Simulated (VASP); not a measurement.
# CaMg (P-3m1) in VASP: notebook

The runs below take CaMg through single point, with PBE.

Everything below comes from runs of VASP 6.6.1. Logs are shortened: lines on timing, memory, paths and dates and some standing lists are left out, and cuts for length are marked.

**1. The crystal as given**

It takes space group P-3m1 (No. 164, trigonal). Conventional cell: a = 3.637 Å, b = 3.637 Å, c = 11.336 Å, α = 90.00°, β = 90.00°, γ = 120.00°. Ca (site symmetry 3m) is surrounded by 3 Mg at 3.48 Å and 9 Ca at 3.64 to 3.86 Å. Around Mg (site symmetry 3m) lie 9 Mg at 3.30 to 3.64 Å and 3 Ca at 3.48 Å.

The cell comes from a database or a generator and needn't be the stable form of this composition.

**2. Single point, PBE**

Contents of INCAR:

```
SYSTEM = CaMg
  ALGO = Fast
  EDIFF = 1E-6
  ENCUT = 520
  GGA = PE
  ISIF = 2
  ISMEAR = 0
  LASPH = .TRUE.
  LCHARG = .FALSE.
  LREAL = .FALSE.
  LWAVE = .FALSE.
  NBANDS = 20
  NELM = 100
  PREC = Accurate
  SIGMA = 0.1
```

Contents of KPOINTS:

```
k-points
0
G
  6 6 2
  0 0 0
```

Contents of POSCAR:

```
CaMg
1.0
    3.6366936624      0.0000000000      0.0000000000
   -1.8183468312      3.1494690974      0.0000000000
    0.0000000000      0.0000000000     11.3355990000
Ca Mg
2 2
Direct
    0.6666666700      0.3333333300      0.6430200000
    0.3333333300      0.6666666700      0.3569800000
    0.3333333300      0.6666666700      0.8874580000
    0.6666666700      0.3333333300      0.1125420000
```

Potentials or basis: VASP PAW PBE potentials, release 64 (Ca_sv, Mg).

Run with:

```bash
$ cat potpaw_PBE.64/Ca_sv/POTCAR potpaw_PBE.64/Mg/POTCAR > POTCAR
$ mpirun -np 1 vasp_std > vasp.out
```

OUTCAR:

```text
SYSTEM = CaMg
   EDIFF = 1E-6
   ENCUT = 520
   GGA = PE
   ISIF = 2
   ISMEAR = 0
   LASPH = .TRUE.
   LREAL = .FALSE.
   NELM = 100
   PREC = Accurate

 ion  position               nearest neighbor table
   1  0.667  0.333  0.643-
   2  0.333  0.667  0.357-
   3  0.333  0.667  0.887-   4 3.30   4 3.30   4 3.30
   4  0.667  0.333  0.113-   3 3.30   3 3.30   3 3.30

  LATTYP: Found a hexagonal cell.
 ALAT       =     3.6366936624
 C/A-ratio  =     3.1170068343

  Lattice vectors:

 A1 = (   3.6366936624,   0.0000000000,   0.0000000000)
 A2 = (  -1.8183468312,   3.1494690974,   0.0000000000)
 A3 = (   0.0000000000,   0.0000000000,  11.3355990000)

Analysis of symmetry for initial positions (statically):
=====================================================================
 Subroutine PRICEL returns:
 Original cell was already a primitive cell.

 Routine SETGRP: Setting up the symmetry group for a
 hexagonal supercell.

 Subroutine GETGRP returns: Found 12 space group operations
 (whereof 12 operations were pure point group operations)
 out of a pool of 24 trial point group operations.

The static configuration has the point symmetry D_3d.

Analysis of symmetry for dynamics (positions and initial velocities):
=====================================================================
 Subroutine PRICEL returns:
 Original cell was already a primitive cell.

 Routine SETGRP: Setting up the symmetry group for a
 hexagonal supercell.

 Subroutine GETGRP returns: Found 12 space group operations
 (whereof 12 operations were pure point group operations)
 out of a pool of 24 trial point group operations.

The dynamic configuration has the point symmetry D_3d.

 Subroutine INISYM returns: Found 12 space group operations
 (whereof 12 operations are pure point group operations),
 and found     1 'primitive' translations

----------------------------------------------------------------------------------------

                                     Primitive cell

  volume of cell :     129.8340

  direct lattice vectors                    reciprocal lattice vectors
     3.636693662  0.000000000  0.000000000     0.274975044  0.158756916  0.000000000
    -1.818346831  3.149469097  0.000000000     0.000000000  0.317513831  0.000000000
     0.000000000  0.000000000 11.335599000     0.000000000  0.000000000  0.088217658

  length of vectors
     3.636693662  3.636693662 11.335599000     0.317513831  0.317513831  0.088217658

  position of ions in fractional coordinates (direct lattice)
     0.666666670  0.333333330  0.643020000
     0.333333330  0.666666670  0.356980000
     0.333333330  0.666666670  0.887458000
     0.666666670  0.333333330  0.112542000

  ion indices of the primitive-cell ions
   primitive index   ion index
                 1           1
                 2           2
                 3           3
                 4           4

----------------------------------------------------------------------------------------

 KPOINTS: k-points

Automatic generation of k-mesh.
 Grid dimensions read from file:
 generate k-points for:    6    6    2

 Generating k-lattice:

  Cartesian coordinates                     Fractional coordinates (reciprocal lattice)
     0.045829174  0.026459486  0.000000000     0.166666667  0.000000000  0.000000000
     0.000000000  0.052918972  0.000000000     0.000000000  0.166666667  0.000000000
     0.000000000  0.000000000  0.044108829     0.000000000  0.000000000  0.500000000

  Length of vectors
     0.052918972  0.052918972  0.044108829

  Shift w.r.t. Gamma in fractional coordinates (k-lattice)
     0.000000000  0.000000000  0.000000000

 Subroutine IBZKPT returns following result:
 ===========================================

 Found     14 irreducible k-points:

 Following reciprocal coordinates:
            Coordinates               Weight
  0.000000  0.000000  0.000000      1.000000
  0.166667  0.000000  0.000000      6.000000
  0.333333  0.000000  0.000000      6.000000
  0.500000  0.000000  0.000000      3.000000
  0.166667  0.166667  0.000000      6.000000
  0.333333  0.166667  0.000000     12.000000
  0.333333  0.333333  0.000000      2.000000
  0.000000  0.000000  0.500000      1.000000
  0.166667  0.000000  0.500000      6.000000
  0.333333  0.000000  0.500000      6.000000
  0.500000  0.000000  0.500000      3.000000
  0.166667  0.166667  0.500000      6.000000
  0.333333  0.166667  0.500000     12.000000
  0.333333  0.333333  0.500000      2.000000
   k-points           NKPTS =     14   k-points in BZ     NKDIM =     14   number of bands    NBANDS=     20
   number of dos      NEDOS =    301   number of ions     NIONS =      4
   total plane-waves  NPLWV =  65856
   dimension x,y,z NGX =    28 NGY =   28 NGZ =   84
   dimension x,y,z NGXF=    56 NGYF=   56 NGZF=  168
   ions per type =               2   2
   NGX,Y,Z   is equivalent  to a cutoff of  12.80, 12.80, 12.32 a.u.
   NGXF,Y,Z  is equivalent  to a cutoff of  25.60, 25.60, 24.64 a.u.
 SYSTEM =  CaMg
   PREC   = accura    normal or accurate (medium, high low for compatibility)
   ISTART =      0    job   : 0-new  1-cont  2-samecut
   ICHARG =      2    charge: 1-file 2-atom 10-const
   ISPIN  =      1    spin polarized calculation?
   LNONCOLLINEAR =      F non collinear calculations
   LSORBIT =      F    spin-orbit coupling
   LASPH  =      T    aspherical Exc in radial PAW
   ENCUT  =  520.0 eV  38.22 Ry    6.18 a.u.   6.76  6.76 21.08*2*pi/ulx,y,z
   NELM   =    100;   NELMIN=  2; NELMDL= -5     # of ELM steps
   EDIFF  = 0.1E-05   stopping-criterion for ELM
   LREAL  =      F    real-space projection
   EDIFFG = 0.1E-04   stopping-criterion for IOM
   NSW    =      0    number of steps for IOM
   IBRION =     -1    ionic relax: 0-MD 1-quasi-New 2-CG
   NFREE  =      0    steps in history (QN), initial steepest desc. (CG)
   ISIF   =      2    stress and relaxation
   ISYM   =      2    0-nonsym 1-usesym 2-fastsym
   POTIM  = 0.5000    time-step for ionic-motion
   TEBEG  =    0.0;   TEEND  =   0.0 temperature during run
   PSTRESS=    0.0 pullay stress
   NELECT =      24.0000    total number of electrons
   NUPDOWN=      -1.0000    fix difference up-down
   EMIN   =  10.00;   EMAX   =-10.00  energy-range for DOS
   EFERMI =   0.00;   METHOD = LEGACY
   ISMEAR =     0;   SIGMA  =   0.10  broadening in eV -4-tet -1-fermi 0-gaus
   EFERMI_NEDOS =   21; number of points for ismear=-14 and -15
   IALGO  =     68    algorithm
   IMIX   =      4    mixing-type and parameters
     AMIX     =   0.40;   BMIX     =  1.00
     AMIX_MAG =   1.60;   BMIX_MAG =  1.00
  volume/ion in A,a.u.               =      32.46       219.04
  Fermi-wavevector in a.u.,A,eV,Ry     =   0.932572  1.762306 11.832859  0.869691
  Thomas-Fermi vector in A             =   2.059184
   LORBIT       =      0    0 simple, 1 ext, 2 COOP (PROOUT), +10 PAW based schemes
   GGA     = PE    functional components
   LHFCALC =     F    Hartree Fock is set to
   AEXX    =    0.0000 exact exchange contribution
   IVDW    =     0    specifies the selected vdW correction
   LEPSILON=     F    determine dielectric tensor
   LRPA    =     F    only Hartree local field effects (RPA)
 non-spin polarized calculation
 RMM-DIIS sequential band-by-band and
 Gauss-broadening in eV      SIGMA  =   0.10
  energy-cutoff  :      520.00
  volume of cell :      129.83
 maximum number of plane-waves:      3522
 NGX is ok and might be reduce to    28
   NGX = 13   NGY = 13   NGZ = 43

 number of electron      24.0000003 magnetization

 Free energy of the ion-electron system (eV)
  ---------------------------------------------------
  ext. energy  EPLUGINS =         0.00000000
  ---------------------------------------------------
  free energy    TOTEN  =        -6.52400640 eV

  energy without entropy =       -6.50099873  energy(sigma->0) =       -6.51250256

 E-fermi :   2.1049     XC(G=0):  -8.0397

 val. band max:        2.0966577601   @ k =   0.3333   0.3333   0.5000
 cond. band min:       2.1166375625   @ k =   0.5000   0.0000   0.0000
 fundamental gap:      0.0199798024
 Fermi energy:         2.1048546761

 k-point     1 :       0.0000    0.0000    0.0000
  band No.  band energies     occupation
      1     -39.6148      2.00000
      2     -39.6066      2.00000
      3     -20.6396      2.00000
      4     -20.5529      2.00000
      5     -20.5281      2.00000
      6     -20.5281      2.00000
[... 12 lines left out ...]
     19       5.8569      0.00000
     20       5.8575      0.00000

 k-point     2 :       0.1667    0.0000    0.0000
  band No.  band energies     occupation
      1     -39.6083      2.00000
      2     -39.6011      2.00000
      3     -20.6282      2.00000
      4     -20.5880      2.00000
      5     -20.5742      2.00000
      6     -20.5462      2.00000
[... 12 lines left out ...]
     19       5.1417      0.00000
     20       5.6235      0.00000

 k-point     3 :       0.3333    0.0000    0.0000
  band No.  band energies     occupation
      1     -39.5950      2.00000
      2     -39.5903      2.00000
      3     -20.6996      2.00000
      4     -20.6902      2.00000
      5     -20.5920      2.00000
      6     -20.5701      2.00000
[... 12 lines left out ...]
     19       5.1582      0.00000
     20       5.7843      0.00000

 k-point     4 :       0.5000    0.0000    0.0000
  band No.  band energies     occupation
      1     -39.5880      2.00000
      2     -39.5853      2.00000
      3     -20.7549      2.00000
      4     -20.7434      2.00000
      5     -20.5837      2.00000
      6     -20.5735      2.00000
[... 199 lines left out ...]
 k-point    13 :       0.3333    0.1667    0.5000
  band No.  band energies     occupation
      1     -39.5880      2.00000
      2     -39.5853      2.00000
      3     -20.7255      2.00000
      4     -20.7161      2.00000
      5     -20.6133      2.00000
      6     -20.6003      2.00000
[... 12 lines left out ...]
     19       4.7679      0.00000
     20       4.8318      0.00000

 k-point    14 :       0.3333    0.3333    0.5000
  band No.  band energies     occupation
      1     -39.5836      2.00000
      2     -39.5836      2.00000
      3     -20.6890      2.00000
      4     -20.6838      2.00000
      5     -20.6838      2.00000
      6     -20.6675      2.00000
[... 12 lines left out ...]
     19       4.5442      0.00000
     20       4.5444      0.00000

------------------------ aborting loop because EDIFF is reached ----------------------------------------

  FORCE on cell =-STRESS in cart. coord.  units (eV):
  Direction    XX          YY          ZZ          XY          YZ          ZX
  --------------------------------------------------------------------------------------
  -------------------------------------------------------------------------------------
  Total        0.6202094      0.6202094     -0.6557470     -0.0000000     -0.0000000     -0.0000000
  in kB        7.6535057      7.6535057     -8.0920465     -0.0000000     -0.0000000     -0.0000000
  external PRESSURE =       2.4049883 kB  Pullay stress =       0.0000000 kB

 VOLUME and BASIS-vectors are now :
 -----------------------------------------------------------------------------
  energy-cutoff  :      520.00
  volume of cell :      129.83
      direct lattice vectors                 reciprocal lattice vectors
     3.636693662  0.000000000  0.000000000     0.274975044  0.158756916  0.000000000
    -1.818346831  3.149469097  0.000000000     0.000000000  0.317513831  0.000000000
     0.000000000  0.000000000 11.335599000     0.000000000  0.000000000  0.088217658

 POSITION                                       TOTAL-FORCE (eV/Angst)
 -----------------------------------------------------------------------------------
      1.81835      1.04982      7.28902         0.000000     -0.000000      0.063482
     -0.00000      2.09965      4.04658        -0.000000      0.000000     -0.063482
     -0.00000      2.09965     10.05987        -0.000000      0.000000      0.232259
      1.81835      1.04982      1.27573        -0.000000      0.000000     -0.232259
 -----------------------------------------------------------------------------------
    total drift:                                0.000000      0.000000      0.000000

  FREE ENERGIE OF THE ION-ELECTRON SYSTEM (eV)
  ---------------------------------------------------
  free  energy   TOTEN  =        -6.5240063972 eV

  energy  without entropy=       -6.5009987307  energy(sigma->0) =       -6.51250256
```

Wall time 83 s (1 thread of Intel Xeon Platinum 8259CL at 2.50GHz (Skylake/Cascade Lake), shared host); peak memory 0.25 GiB.

Results:

```
Free energy            : -6.5240 eV
Pressure               : 0.2 GPa
Largest force          : 0.232 eV/Å
Band gap on the k mesh : none (metal or under the smearing width)
```

Forces on the atoms (eV/Å):
```
Ca   0.000  0.000  0.063
Ca   0.000  0.000 -0.063
Mg   0.000  0.000  0.232
Mg   0.000  0.000 -0.232
```

Levels at points of the mesh, in eV from the Fermi level:
| k point | band 9 | band 10 | band 11 | band 12 | band 13 | band 14 | band 15 | band 16 |
| --- | --- | --- | --- | --- | --- | --- | --- | --- |
| (0.00, 0.00, 0.00) | -5.36 | -3.89 | -3.54 | -0.88 | -0.38 | 1.66 | 2.55 | 2.55 |
| (0.50, 0.00, 0.00) | -1.85 | -1.54 | -0.87 | -0.66 | -0.25 | 0.01 | 0.63 | 1.51 |
| (0.00, 0.00, 0.50) | -5.29 | -4.37 | -2.33 | -2.31 | 0.68 | 1.19 | 2.55 | 2.55 |
| (0.50, 0.00, 0.50) | -1.82 | -1.56 | -1.04 | -0.55 | -0.28 | 0.35 | 0.37 | 1.52 |

(Part 1 of 2 ends here.)
